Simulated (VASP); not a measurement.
# Y2C (R-3m) in VASP: notebook, part 2 of 2

VASP 6.6.1.

**4. Single point, PBEsol (23.17 Å³/atom)**

This run uses another cell than the first one, of 23.17 Å³/atom.

Input file INCAR:

```
SYSTEM = Y2C
PREC = Accurate
ENCUT = 520
EDIFF = 1E-6
ISMEAR = -1
SIGMA = 0.05
LREAL = .FALSE.
LASPH = .TRUE.
NELM = 60
ALGO = Normal
ISIF = 2
LWAVE = .FALSE.
LCHARG = .FALSE.
GGA = PS
NBANDS = 20
```

Input file KPOINTS:

```
Automatic mesh
0
G
  11 11 11
  0 0 0
```

Input file POSCAR:

```
Y2C
1.0
    1.8244223631      1.0533307424      6.0276567848
   -1.8244223631      1.0533307424      6.0276567848
    0.0000000000     -2.1066614849      6.0276567848
Y C
2 1
Direct
    0.2579300000      0.2579300000      0.2579300000
    0.7420700000      0.7420700000      0.7420700000
    0.0000000000      0.0000000000      0.0000000000
```

Potentials or basis: VASP PAW PBE potentials, release 64 (Y_sv, C).

The run is started by

```sh
cat potpaw_PBE.64/Y_sv/POTCAR potpaw_PBE.64/C/POTCAR > POTCAR
mpirun -np 1 vasp_std > vasp.out
```

OUTCAR:

```text
SYSTEM = Y2C
   PREC = Accurate
   ENCUT = 520
   EDIFF = 1E-6
   ISMEAR = -1
   LREAL = .FALSE.
   LASPH = .TRUE.
   NELM = 60
   ISIF = 2
   GGA = PS

 ion  position               nearest neighbor table
   1  0.258  0.258  0.258-   3 2.51   3 2.51   3 2.51   2 3.45   2 3.45   2 3.45   2 3.92   2 3.92
                             2 3.92
   2  0.742  0.742  0.742-   3 2.51   3 2.51   3 2.51   1 3.45   1 3.45   1 3.45   1 3.92   1 3.92
                             1 3.92
   3  0.000  0.000  0.000-   2 2.51   1 2.51   2 2.51   2 2.51   1 2.51   1 2.51

  LATTYP: Found a trigonal (rhomboedric) cell.
 ALAT       =     6.3851913775
 COS(alpha) =     0.8367200222

  Lattice vectors:

 A1 = (   1.8244223631,   1.0533307424,   6.0276567848)
 A2 = (  -1.8244223631,   1.0533307424,   6.0276567848)
 A3 = (   0.0000000000,  -2.1066614849,   6.0276567848)

Analysis of symmetry for initial positions (statically):
=====================================================================
 Subroutine PRICEL returns:
 Original cell was already a primitive cell.

 Routine SETGRP: Setting up the symmetry group for a
 trigonal (rhombohedral) supercell.

 Subroutine GETGRP returns: Found 12 space group operations
 (whereof 12 operations were pure point group operations)
 out of a pool of 12 trial point group operations.

The static configuration has the point symmetry D_3d.

Analysis of symmetry for dynamics (positions and initial velocities):
=====================================================================
 Subroutine PRICEL returns:
 Original cell was already a primitive cell.

 Routine SETGRP: Setting up the symmetry group for a
 trigonal (rhombohedral) supercell.

 Subroutine GETGRP returns: Found 12 space group operations
 (whereof 12 operations were pure point group operations)
 out of a pool of 12 trial point group operations.

The dynamic configuration has the point symmetry D_3d.

 Subroutine INISYM returns: Found 12 space group operations
 (whereof 12 operations are pure point group operations),
 and found     1 'primitive' translations

----------------------------------------------------------------------------------------

                                     Primitive cell

  volume of cell :      69.5008

  direct lattice vectors                    reciprocal lattice vectors
     1.824422363  1.053330742  6.027656785     0.274059346  0.158228237  0.055300649
    -1.824422363  1.053330742  6.027656785    -0.274059346  0.158228237  0.055300649
     0.000000000 -2.106661485  6.027656785     0.000000000 -0.316456475  0.055300649

  length of vectors
     6.385191377  6.385191377  6.385191378     0.321252023  0.321252023  0.321252023

  position of ions in fractional coordinates (direct lattice)
     0.257930000  0.257930000  0.257930000
     0.742070000  0.742070000  0.742070000
     0.000000000  0.000000000  0.000000000

  ion indices of the primitive-cell ions
   primitive index   ion index
                 1           1
                 2           2
                 3           3

----------------------------------------------------------------------------------------

 KPOINTS: Automatic mesh

Automatic generation of k-mesh.
 Grid dimensions read from file:
 generate k-points for:   11   11   11

 Generating k-lattice:

  Cartesian coordinates                     Fractional coordinates (reciprocal lattice)
     0.024914486  0.014384385  0.005027332     0.090909091 -0.000000000  0.000000000
    -0.024914486  0.014384385  0.005027332    -0.000000000  0.090909091  0.000000000
     0.000000000 -0.028768770  0.005027332     0.000000000  0.000000000  0.090909091

  Length of vectors
     0.029204729  0.029204729  0.029204729

  Shift w.r.t. Gamma in fractional coordinates (k-lattice)
     0.000000000  0.000000000  0.000000000

 Subroutine IBZKPT returns following result:
 ===========================================

 Found    146 irreducible k-points:

 Following reciprocal coordinates:
            Coordinates               Weight
  0.000000  0.000000  0.000000      1.000000
  0.090909  0.000000  0.000000      6.000000
  0.181818 -0.000000  0.000000      6.000000
  0.272727  0.000000  0.000000      6.000000
  0.363636  0.000000  0.000000      6.000000
  0.454545  0.000000 -0.000000      6.000000
[... 16 lines left out ...]
 -0.272727  0.181818 -0.000000     12.000000
 -0.181818  0.181818  0.000000      6.000000
 [... further k-points ...]
   k-points           NKPTS =    146   k-points in BZ     NKDIM =    146   number of bands    NBANDS=     20
   number of dos      NEDOS =    301   number of ions     NIONS =      3
   total plane-waves  NPLWV = 110592
   dimension x,y,z NGX =    48 NGY =   48 NGZ =   48
   dimension x,y,z NGXF=    96 NGYF=   96 NGZF=   96
   ions per type =               2   1
   NGX,Y,Z   is equivalent  to a cutoff of  12.50, 12.50, 12.50 a.u.
   NGXF,Y,Z  is equivalent  to a cutoff of  24.99, 24.99, 24.99 a.u.
 SYSTEM =  Y2C
   PREC   = accura    normal or accurate (medium, high low for compatibility)
   ISTART =      0    job   : 0-new  1-cont  2-samecut
   ICHARG =      2    charge: 1-file 2-atom 10-const
   ISPIN  =      1    spin polarized calculation?
   LNONCOLLINEAR =      F non collinear calculations
   LSORBIT =      F    spin-orbit coupling
   LASPH  =      T    aspherical Exc in radial PAW
   ENCUT  =  520.0 eV  38.22 Ry    6.18 a.u.  11.87 11.87 11.87*2*pi/ulx,y,z
   NELM   =     60;   NELMIN=  2; NELMDL= -5     # of ELM steps
   EDIFF  = 0.1E-05   stopping-criterion for ELM
   LREAL  =      F    real-space projection
   EDIFFG = 0.1E-04   stopping-criterion for IOM
   NSW    =      0    number of steps for IOM
   IBRION =     -1    ionic relax: 0-MD 1-quasi-New 2-CG
   NFREE  =      0    steps in history (QN), initial steepest desc. (CG)
   ISIF   =      2    stress and relaxation
   ISYM   =      2    0-nonsym 1-usesym 2-fastsym
   POTIM  = 0.5000    time-step for ionic-motion
   TEBEG  =    0.0;   TEEND  =   0.0 temperature during run
   PSTRESS=    0.0 pullay stress
   NELECT =      26.0000    total number of electrons
   NUPDOWN=      -1.0000    fix difference up-down
   EMIN   =  10.00;   EMAX   =-10.00  energy-range for DOS
   EFERMI =   0.00;   METHOD = LEGACY
   ISMEAR =    -1;   SIGMA  =   0.05  broadening in eV -4-tet -1-fermi 0-gaus
   EFERMI_NEDOS =   21; number of points for ismear=-14 and -15
   IALGO  =     38    algorithm
   IMIX   =      4    mixing-type and parameters
     AMIX     =   0.40;   BMIX     =  1.00
     AMIX_MAG =   1.60;   BMIX_MAG =  1.00
  volume/ion in A,a.u.               =      23.17       156.34
  Fermi-wavevector in a.u.,A,eV,Ry     =   1.179603  2.229127 18.932016  1.391464
  Thomas-Fermi vector in A             =   2.315911
   LORBIT       =      0    0 simple, 1 ext, 2 COOP (PROOUT), +10 PAW based schemes
   GGA     = PS    functional components
   LHFCALC =     F    Hartree Fock is set to
   AEXX    =    0.0000 exact exchange contribution
   IVDW    =     0    specifies the selected vdW correction
   LEPSILON=     F    determine dielectric tensor
   LRPA    =     F    only Hartree local field effects (RPA)
 non-spin polarized calculation
  energy-cutoff  :      520.00
  volume of cell :       69.50
 maximum number of plane-waves:      1889
   NGX = 23   NGY = 23   NGZ = 23

 number of electron      26.0000000 magnetization

 Free energy of the ion-electron system (eV)
  ---------------------------------------------------
  ext. energy  EPLUGINS =         0.00000000
  ---------------------------------------------------
  free energy    TOTEN  =       -24.21147560 eV

  energy without entropy =      -24.18581387  energy(sigma->0) =      -24.19864474

 E-fermi :   3.0732     XC(G=0):  -9.9093

 val. band max:        3.0729548367   @ k =  -0.3636   0.2727   0.0000
 cond. band min:       3.0847974050   @ k =   0.4545   0.4545   0.0909
 fundamental gap:      0.0118425683
 Fermi energy:         3.0731866379

 k-point     1 :       0.0000    0.0000    0.0000
  band No.  band energies     occupation
      1     -38.8951      2.00000
      2     -38.8279      2.00000
      3     -19.2443      2.00000
      4     -18.7511      2.00000
      5     -18.7511      2.00000
      6     -18.6813      2.00000
[... 12 lines left out ...]
     19       7.2012      0.00000
[... 513 lines left out ...]
      4     -19.0048      2.00000
      5     -18.9658      2.00000
      6     -18.8221      2.00000
[... 12 lines left out ...]
     19       7.7856      0.00000
     20       8.6656      0.00000

 [... further k-points ...]

------------------------ aborting loop because EDIFF is reached ----------------------------------------

  FORCE on cell =-STRESS in cart. coord.  units (eV):
  Direction    XX          YY          ZZ          XY          YZ          ZX
  --------------------------------------------------------------------------------------
  -------------------------------------------------------------------------------------
  Total       -2.1884808     -2.1884808     -1.3463261      0.0000000      0.0000000      0.0000000
  in kB      -50.4502610    -50.4502610    -31.0363713      0.0000000      0.0000000      0.0000000
  external PRESSURE =     -43.9789645 kB  Pullay stress =       0.0000000 kB

 VOLUME and BASIS-vectors are now :
 -----------------------------------------------------------------------------
  energy-cutoff  :      520.00
  volume of cell :       69.50
      direct lattice vectors                 reciprocal lattice vectors
     1.824422363  1.053330742  6.027656785     0.274059346  0.158228237  0.055300649
    -1.824422363  1.053330742  6.027656785    -0.274059346  0.158228237  0.055300649
     0.000000000 -2.106661485  6.027656785     0.000000000 -0.316456475  0.055300649

 POSITION                                       TOTAL-FORCE (eV/Angst)
 -----------------------------------------------------------------------------------
      0.00000     -0.00000      4.66414        -0.000000     -0.000000      0.682531
      0.00000     -0.00000     13.41883        -0.000000      0.000000     -0.682531
      0.00000      0.00000      0.00000         0.000000      0.000000     -0.000000
 -----------------------------------------------------------------------------------
    total drift:                                0.000000      0.000000     -0.000000

  FREE ENERGIE OF THE ION-ELECTRON SYSTEM (eV)
  ---------------------------------------------------
  free  energy   TOTEN  =       -24.2114756036 eV

  energy  without entropy=      -24.1858138729  energy(sigma->0) =      -24.19864474
```

OSZICAR:

```text
N       E                     dE             d eps       ncg     rms          rms(c)
DAV:   1     0.107259604903E+03    0.10726E+03   -0.13250E+04  5840   0.125E+03
DAV:   2    -0.194174217298E+02   -0.12668E+03   -0.12322E+03  7360   0.276E+02
DAV:   3    -0.292509599924E+02   -0.98335E+01   -0.97462E+01  9580   0.527E+01
DAV:   4    -0.296883501105E+02   -0.43739E+00   -0.43616E+00  8188   0.101E+01
DAV:   5    -0.296974879196E+02   -0.91378E-02   -0.91357E-02  8520   0.135E+00    0.397E+01
DAV:   6    -0.244453385146E+02    0.52521E+01   -0.41841E+01  6660   0.228E+01    0.340E+01
DAV:   7    -0.242394889611E+02    0.20585E+00   -0.28454E+00  7088   0.730E+00    0.218E+01
DAV:   8    -0.242232550969E+02    0.16234E-01   -0.40400E-01  7840   0.371E+00    0.423E+00
DAV:   9    -0.242122036441E+02    0.11051E-01   -0.10355E-01  7544   0.148E+00    0.122E+00
DAV:  10    -0.242114964003E+02    0.70724E-03   -0.57263E-03  7640   0.445E-01    0.375E-01
DAV:  11    -0.242114735121E+02    0.22888E-04   -0.72623E-04  8556   0.167E-01    0.107E-01
DAV:  12    -0.242114751249E+02   -0.16127E-05   -0.95899E-05  8208   0.665E-02    0.148E-02
DAV:  13    -0.242114756036E+02   -0.47877E-06   -0.63140E-06  7516   0.139E-02
   1 F= -.24211476E+02 E0= -.24198645E+02  d E =-.256617E-01
```

Run time: 4.4 min. Hardware: 1 thread of Intel Xeon 6975P-C (Granite Rapids), shared host; peak memory 0.48 GiB.

Results:

```
Free energy            : -24.2115 eV
Pressure               : -4.4 GPa
Largest force          : 0.683 eV/Å
Band gap on the k mesh : zero (bands 13 and 14 overlap by 0.27 eV)
```

Forces on the atoms (eV/Å):
```
Y    0.000  0.000  0.683
Y    0.000  0.000 -0.683
C    0.000  0.000  0.000
```

Stress tensor (GPa, compression positive):
```
-5.05  0.00  0.00
 0.00 -5.05  0.00
 0.00  0.00 -3.10
```

Caveat: the cell stands under tension; the PAW data sets were made with another functional, which shifts forces and pressure a little.

**5. Single point, PBEsol (24.08 Å³/atom)**

This run uses another cell than the first one, of 24.08 Å³/atom.

Input file INCAR:

```
  ALGO = Normal
  EDIFF = 1E-7
  ENCUT = 520
  GGA = PS
  ISIF = 2
  ISMEAR = -1
  LASPH = True
  LCHARG = False
  LREAL = False
  LWAVE = False
  NBANDS = 20
  NELM = 100
  PREC = Accurate
  SIGMA = 0.05
```

Input file KPOINTS:

```
k-points
0
Gamma
  11 11 11
```

Input file POSCAR:

```
Y2C
1.0
    1.8479658936      1.0669236061      6.1054415807
   -1.8479658936      1.0669236061      6.1054415807
    0.0000000000     -2.1338472122      6.1054415807
Y C
2 1
Direct
    0.2579300000      0.2579300000      0.2579300000
    0.7420700000      0.7420700000      0.7420700000
    0.0000000000      0.0000000000      0.0000000000
```

The run is started by

```sh
cat potpaw_PBE.64/Y_sv/POTCAR potpaw_PBE.64/C/POTCAR > POTCAR
mpirun -np 1 vasp_std > vasp.out
```

It took 4.2 min on 1 thread of Intel Xeon 6975P-C (Granite Rapids), shared host; peak memory 0.47 GiB.

It converged, with:

| Quantity | Value |
| --- | --- |
| Free energy | -24.1149 eV |
| Pressure | -6.9 GPa |
| Largest force | 0.924 eV/Å |
| Band gap on the k mesh | zero (bands 13 and 14 overlap by 0.27 eV) |

Forces in eV/Å, atoms in the order of the input:
```
Y    0.000  0.000  0.924
Y    0.000  0.000 -0.924
C    0.000  0.000  0.000
```

Stress tensor (GPa, compression positive):
```
-7.48  0.00  0.00
 0.00 -7.48  0.00
 0.00  0.00 -5.81
```

Levels at points of the mesh, in eV from the Fermi level:
```
           k point  band 11  band 12  band 13  band 14  band 15  band 16
(0.00, 0.00, 0.00)    -1.92    -1.14    -1.14     2.06     2.06     2.19
```

Caveat: the cell stands under tension; the PAW data sets were made with another functional, which shifts forces and pressure a little.

**6. Overview**

| cell | gap on the mesh (eV) | pressure (GPa) | largest force (eV/Å) |
| --- | --- | --- | --- |
| a = 6.357 Å, angles 33.8°, 3 atoms | none | -5.7 | 0.67 |
| a = 6.456 Å, angles 32.6°, 3 atoms | none | -4.5 | 0.83 |
| a = 6.385 Å, angles 33.2°, 3 atoms | none | -4.4 | 0.68 |
| a = 6.468 Å, angles 33.2°, 3 atoms | none | -6.9 | 0.92 |

Alike in all rows: task single point; level PBEsol; potentials or basis VASP PAW PBE potentials, release 64 (Y_sv, C); no spin polarisation; k mesh 11 × 11 × 11; cutoff (eV) 520; smearing fermi-dirac 0.05 eV.

Caveats: the cell stands under tension; the PAW data sets were made with another functional, which shifts forces and pressure a little.

Absolute energies hang on the potentials; compare differences alone.
